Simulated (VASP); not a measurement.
# KFe2S2 in VASP: work function with PBE

Aim: the work function of KFe2S2 with PBE.

Everything below comes from runs of VASP 6.6.1. Logs are shortened: lines on timing, memory, paths and dates and some standing lists are left out, and cuts for length are marked.

### Step 1. The cell of the first run

The cell holds a slab with vacuum, 10 atoms: a = 3.647 Å, b = 3.647 Å, c = 25.655 Å, α = 90.00°, β = 90.00°, γ = 90.00°.

### Step 2. Work function, PBE, collinear spin, ferromagnetic start (the (0 0 1) slab of KFe2S2, cut from the database cell, not relaxed)

Input file INCAR:

```
PREC = Accurate ; ENCUT = 520
EDIFF = 1E-6 ; ISMEAR = 0
SIGMA = 0.05 ; LREAL = F
LASPH = T ; NELM = 120
ALGO = Normal ; ISIF = 2
LWAVE = F ; LCHARG = T
ISPIN = 2 ; MAGMOM = 0 0 0 0 3 3 3 3 0 0
LORBIT = 11 ; LMAXMIX = 4
LDIPOL = T ; IDIPOL = 3
DIPOL = 0.5 0.5 0.486 ; GGA = PE
LELF = T ; LVHAR = T
LVACPOTAV = T
```

Input file KPOINTS:

```
regular mesh
0
Gamma
  7 7 1
```

Input file POSCAR:

```
KFe2S2
1.0
    3.6467274200      0.0000000000      0.0000000000
    0.0000000000      3.6467274200      0.0000000000
    0.0000000000      0.0000000000     25.6546688200
S Fe K
4 4 2
Direct
    0.5000000000      0.5000000000      0.2923444482
    0.0000000000      0.0000000000      0.3833282378
    0.0000000000      0.0000000000      0.5388905874
    0.5000000000      0.5000000000      0.6298743770
    0.5000000000      0.0000000000      0.3378363430
    0.0000000000      0.5000000000      0.3378363430
    0.0000000000      0.5000000000      0.5843824822
    0.5000000000      0.0000000000      0.5843824822
    0.5000000000      0.5000000000      0.4611094126
    0.0000000000      0.0000000000      0.7076555518
```

Potentials or basis: VASP PAW PBE potentials, release 64 (S, Fe, K_sv).

Command:

```console
$ cat potpaw_PBE.64/S/POTCAR potpaw_PBE.64/Fe/POTCAR potpaw_PBE.64/K_sv/POTCAR > POTCAR
$ mpirun -np 1 vasp_std > vasp.out
```

OUTCAR:

```text
PREC = Accurate
   ENCUT = 520
   EDIFF = 1E-6
   ISMEAR = 0
   LREAL = F
   LASPH = T
   NELM = 120
   ISIF = 2
   ISPIN = 2
   LORBIT = 11
   GGA = PE

 ion  position               nearest neighbor table
   1  0.500  0.500  0.292-   5 2.16   6 2.16   5 2.16   6 2.16
   2  0.000  0.000  0.383-   5 2.16   6 2.16   6 2.16   5 2.16   9 3.26   9 3.26   9 3.26   9 3.26

   3  0.000  0.000  0.539-   7 2.16   8 2.16   7 2.16   8 2.16   9 3.26   9 3.26   9 3.26   9 3.26

   4  0.500  0.500  0.630-   7 2.16   8 2.16   8 2.16   7 2.16  10 3.26  10 3.26  10 3.26  10 3.26
[... 7 lines left out ...]
   8  0.500  0.000  0.584-   3 2.16   4 2.16   4 2.16   3 2.16   7 2.58   7 2.58   7 2.58   7 2.58

   9  0.500  0.500  0.461-   3 3.26   3 3.26   3 3.26   3 3.26   2 3.26   2 3.26   2 3.26   2 3.26

  10  0.000  0.000  0.708-   4 3.26   4 3.26   4 3.26   4 3.26

  LATTYP: Found a simple tetragonal cell.
 ALAT       =     3.6467274200
 C/A-ratio  =     7.0349839364

  Lattice vectors:

 A1 = (   3.6467274200,   0.0000000000,   0.0000000000)
 A2 = (   0.0000000000,   3.6467274200,   0.0000000000)
 A3 = (   0.0000000000,   0.0000000000,  25.6546688200)

Analysis of symmetry for initial positions (statically):
=====================================================================
 Subroutine PRICEL returns:
 Original cell was already a primitive cell.

 Routine SETGRP: Setting up the symmetry group for a
 simple tetragonal supercell.

 Subroutine GETGRP returns: Found  8 space group operations
 (whereof  8 operations were pure point group operations)
 out of a pool of 16 trial point group operations.

The static configuration has the point symmetry C_4v.

Analysis of symmetry for dynamics (positions and initial velocities):
=====================================================================
 Subroutine PRICEL returns:
 Original cell was already a primitive cell.

 Routine SETGRP: Setting up the symmetry group for a
 simple tetragonal supercell.

 Subroutine GETGRP returns: Found  8 space group operations
 (whereof  8 operations were pure point group operations)
 out of a pool of 16 trial point group operations.

The dynamic configuration has the point symmetry C_4v.

Analysis of structural, dynamic, and magnetic symmetry:
=====================================================================
 Subroutine PRICEL returns:
 Original cell was already a primitive cell.

 Routine SETGRP: Setting up the symmetry group for a
 simple tetragonal supercell.

 Subroutine GETGRP returns: Found  8 space group operations
 (whereof  8 operations were pure point group operations)
 out of a pool of 16 trial point group operations.

The overall configuration has the point symmetry C_4v.

 Subroutine INISYM returns: Found  8 space group operations
 (whereof  8 operations are pure point group operations),
 and found     1 'primitive' translations

----------------------------------------------------------------------------------------

                                     Primitive cell

  volume of cell :     341.1717

  direct lattice vectors                    reciprocal lattice vectors
     3.646727420  0.000000000  0.000000000     0.274218466  0.000000000  0.000000000
     0.000000000  3.646727420  0.000000000     0.000000000  0.274218466  0.000000000
     0.000000000  0.000000000 25.654668820     0.000000000  0.000000000  0.038979260

  length of vectors
     3.646727420  3.646727420 25.654668820     0.274218466  0.274218466  0.038979260

  position of ions in fractional coordinates (direct lattice)
     0.500000000  0.500000000  0.292344448
     0.000000000  0.000000000  0.383328238
     0.000000000  0.000000000  0.538890587
     0.500000000  0.500000000  0.629874377
     0.500000000  0.000000000  0.337836343
     0.000000000  0.500000000  0.337836343
     0.000000000  0.500000000  0.584382482
     0.500000000  0.000000000  0.584382482
     0.500000000  0.500000000  0.461109413
     0.000000000  0.000000000  0.707655552

  ion indices of the primitive-cell ions
   primitive index   ion index
                 1           1
                 2           2
                 3           3
                 4           4
[... 61 lines left out ...]
   ENCUT  =  520.0 eV  38.22 Ry    6.18 a.u.   6.78  6.78 47.70*2*pi/ulx,y,z
   NELM   =    120;   NELMIN=  2; NELMDL= -5     # of ELM steps
   EDIFF  = 0.1E-05   stopping-criterion for ELM
   LREAL  =      F    real-space projection
   EDIFFG = 0.1E-04   stopping-criterion for IOM
   NSW    =      0    number of steps for IOM
   IBRION =     -1    ionic relax: 0-MD 1-quasi-New 2-CG
   NFREE  =      0    steps in history (QN), initial steepest desc. (CG)
   ISIF   =      2    stress and relaxation
   ISYM   =      2    0-nonsym 1-usesym 2-fastsym
   POTIM  = 0.5000    time-step for ionic-motion
   TEBEG  =    0.0;   TEEND  =   0.0 temperature during run
   PSTRESS=    0.0 pullay stress
   NELECT =      74.0000    total number of electrons
   NUPDOWN=      -1.0000    fix difference up-down
   EMIN   =  10.00;   EMAX   =-10.00  energy-range for DOS
   EFERMI =   0.00;   METHOD = LEGACY
   ISMEAR =     0;   SIGMA  =   0.05  broadening in eV -4-tet -1-fermi 0-gaus
   EFERMI_NEDOS =   21; number of points for ismear=-14 and -15
   IALGO  =     38    algorithm
   IMIX   =      4    mixing-type and parameters
     AMIX     =   0.40;   BMIX     =  1.00
     AMIX_MAG =   1.60;   BMIX_MAG =  1.00
  volume/ion in A,a.u.               =      34.12       230.23
  Fermi-wavevector in a.u.,A,eV,Ry     =   0.983621  1.858774 13.163773  0.967510
  Thomas-Fermi vector in A             =   2.114792
   LORBIT       =     11    0 simple, 1 ext, 2 COOP (PROOUT), +10 PAW based schemes
   GGA     = PE    functional components
   LHFCALC =     F    Hartree Fock is set to
   AEXX    =    0.0000 exact exchange contribution
   IVDW    =     0    specifies the selected vdW correction
   LEPSILON=     F    determine dielectric tensor
   LRPA    =     F    only Hartree local field effects (RPA)
 spin polarized calculation
 Gauss-broadening in eV      SIGMA  =   0.05
  energy-cutoff  :      520.00
  volume of cell :      341.17
 maximum number of plane-waves:      9234
 NGX is ok and might be reduce to    28
   NGX = 13   NGY = 13   NGZ = 95

 number of electron      73.9999999 magnetization      10.0763813

 dipolmoment           0.000000      0.000000      0.092568 electrons x Angstroem

 number of electron      73.9999998 magnetization       0.1098810

 dipolmoment           0.000000      0.000000     -0.131377 electrons x Angstroem

 Free energy of the ion-electron system (eV)
  ---------------------------------------------------
  ext. energy  EPLUGINS =         0.00000000
  ---------------------------------------------------
  free energy    TOTEN  =       -57.43951185 eV

  energy without entropy =      -57.43142848  energy(sigma->0) =      -57.43547017

 E-fermi :   0.9904     XC(G=0):  -5.8236

 val. band max:        0.9898787952   @ k =   0.2857   0.0000   0.0000
 cond. band min:       1.0086728283   @ k =   0.0000   0.0000   0.0000
 fundamental gap:      0.0187940331
 Fermi energy:         0.9903579204

 spin component 1

 k-point     1 :       0.0000    0.0000    0.0000
  band No.  band energies     occupation
      1     -31.1902      1.00000
      2     -30.3697      1.00000
      3     -15.0886      1.00000
      4     -14.6595      1.00000
      5     -14.5445      1.00000
      6     -14.5445      1.00000
[... 509 lines left out ...]
     48       5.1259      0.00000
     49       5.4161      0.00000
 Fermi energy:         0.9903579204

 spin component 2

 k-point     1 :       0.0000    0.0000    0.0000
  band No.  band energies     occupation
      1     -31.1873      1.00000
      2     -30.3695      1.00000
      3     -15.0871      1.00000
      4     -14.6573      1.00000
      5     -14.5416      1.00000
      6     -14.5416      1.00000
[... 509 lines left out ...]
     48       5.1333      0.00000
     49       5.4228      0.00000
 [bands above 49 left out]

------------------------ aborting loop because EDIFF is reached ----------------------------------------

  FORCE on cell =-STRESS in cart. coord.  units (eV):
  Direction    XX          YY          ZZ          XY          YZ          ZX
  --------------------------------------------------------------------------------------
  -------------------------------------------------------------------------------------
  Total        3.1677277      3.1677277      2.0833320      0.0000000      0.0000000     -0.0000000
  in kB       14.8759736     14.8759736      9.7835405      0.0000000      0.0000000     -0.0000000
  external PRESSURE =      13.1784959 kB  Pullay stress =       0.0000000 kB

 VOLUME and BASIS-vectors are now :
 -----------------------------------------------------------------------------
  energy-cutoff  :      520.00
  volume of cell :      341.17
      direct lattice vectors                 reciprocal lattice vectors
     3.646727420  0.000000000  0.000000000     0.274218466  0.000000000  0.000000000
     0.000000000  3.646727420  0.000000000     0.000000000  0.274218466  0.000000000
     0.000000000  0.000000000 25.654668820     0.000000000  0.000000000  0.038979260

 POSITION                                       TOTAL-FORCE (eV/Angst)
 -----------------------------------------------------------------------------------
      1.82336      1.82336      7.50000        -0.000000     -0.000000     -0.283726
      0.00000      0.00000      9.83416        -0.000000      0.000000      0.322824
      0.00000      0.00000     13.82506        -0.000000      0.000000     -0.403901
      1.82336      1.82336     16.15922        -0.000000      0.000000      0.570449
      1.82336      0.00000      8.66708        -0.000000      0.000000     -0.061018
      0.00000      1.82336      8.66708         0.000000     -0.000000     -0.061018
      0.00000      1.82336     14.99214        -0.000000      0.000000      0.044354
      1.82336      0.00000     14.99214        -0.000000      0.000000      0.044354
      1.82336      1.82336     11.82961        -0.000000      0.000000     -0.050481
      0.00000      0.00000     18.15467        -0.000000      0.000000     -0.121837
 -----------------------------------------------------------------------------------
    total drift:                                0.000000      0.000000      0.000941

  FREE ENERGIE OF THE ION-ELECTRON SYSTEM (eV)
  ---------------------------------------------------
  free  energy   TOTEN  =       -57.4395118495 eV

  energy  without entropy=      -57.4314284813  energy(sigma->0) =      -57.43547017

 vacuum level on the upper side and lower side of the slab         3.791         5.606

 total charge

# of ion       s       p       d       tot
------------------------------------------
    1        1.345   2.345   0.000   3.690
    2        1.319   2.396   0.000   3.715
    3        1.320   2.394   0.000   3.714
    4        1.320   2.387   0.000   3.707
    5        0.440   0.609   6.593   7.642
    6        0.440   0.609   6.593   7.642
    7        0.435   0.617   6.619   7.671
    8        0.435   0.617   6.619   7.671
    9        1.958   5.583   0.045   7.586
   10        1.972   5.565   0.034   7.571
--------------------------------------------------
tot         10.984  23.122  26.504  60.610

 magnetization (x)

# of ion       s       p       d       tot
------------------------------------------
    1       -0.000  -0.000   0.000  -0.000
    2       -0.000   0.000   0.000   0.000
    3        0.000   0.000   0.000   0.000
    4        0.000  -0.000   0.000  -0.000
    5        0.000   0.002   0.031   0.033
    6        0.000   0.002   0.031   0.033
    7       -0.000   0.000   0.003   0.003
    8       -0.000   0.000   0.003   0.003
    9       -0.000   0.000   0.000   0.000
   10        0.001   0.000   0.001   0.002
--------------------------------------------------
tot          0.002   0.004   0.069   0.074
```

Run time: 20 min. Hardware: 1 thread of Intel Xeon Platinum 8488C (Sapphire Rapids), shared host; peak memory 0.64 GiB.

Results:

```yaml
Free_energy: -57.4395 eV
Largest_force: 0.570 eV/Å
Band_gap_on_the_k_mesh: none (metal or under the smearing width)
Net_moment: 0.11 μB per cell
Site_moments: S -0.00, +0.00; Fe +0.03, +0.00; K +0.00 μB
Valence_electrons_inside_the_program's_atomic_spheres: S 3.69, 3.71; Fe 7.64, 7.67; K 7.59, 7.57
Work_function_of_the_upper_face: 2.80 eV
Work_function_of_the_lower_face: 4.62 eV
```

Forces on the atoms (eV/Å):
```
S    0.000  0.000 -0.284
S    0.000  0.000  0.323
S    0.000  0.000 -0.404
S    0.000  0.000  0.570
Fe   0.000  0.000 -0.061
Fe   0.000  0.000 -0.061
Fe   0.000  0.000  0.044
Fe   0.000  0.000  0.044
K    0.000  0.000 -0.050
K    0.000  0.000 -0.122
```

Levels at points of the mesh, in eV from the Fermi level:
Spin up:
| k point | band 35 | band 36 | band 37 | band 38 | band 39 | band 40 |
| --- | --- | --- | --- | --- | --- | --- |
| (0.00, 0.00, 0.00) | -0.25 | -0.02 | -0.02 | 0.15 | 0.46 | 0.58 |
Spin down:
| k point | band 33 | band 34 | band 35 | band 36 | band 37 | band 38 | band 39 | band 40 |
| --- | --- | --- | --- | --- | --- | --- | --- | --- |
| (0.00, 0.00, 0.00) | -0.39 | -0.24 | -0.24 | 0.02 | 0.02 | 0.17 | 0.46 | 0.60 |

Caveat: the starting moments collapsed, and a magnetic state may lie lower.
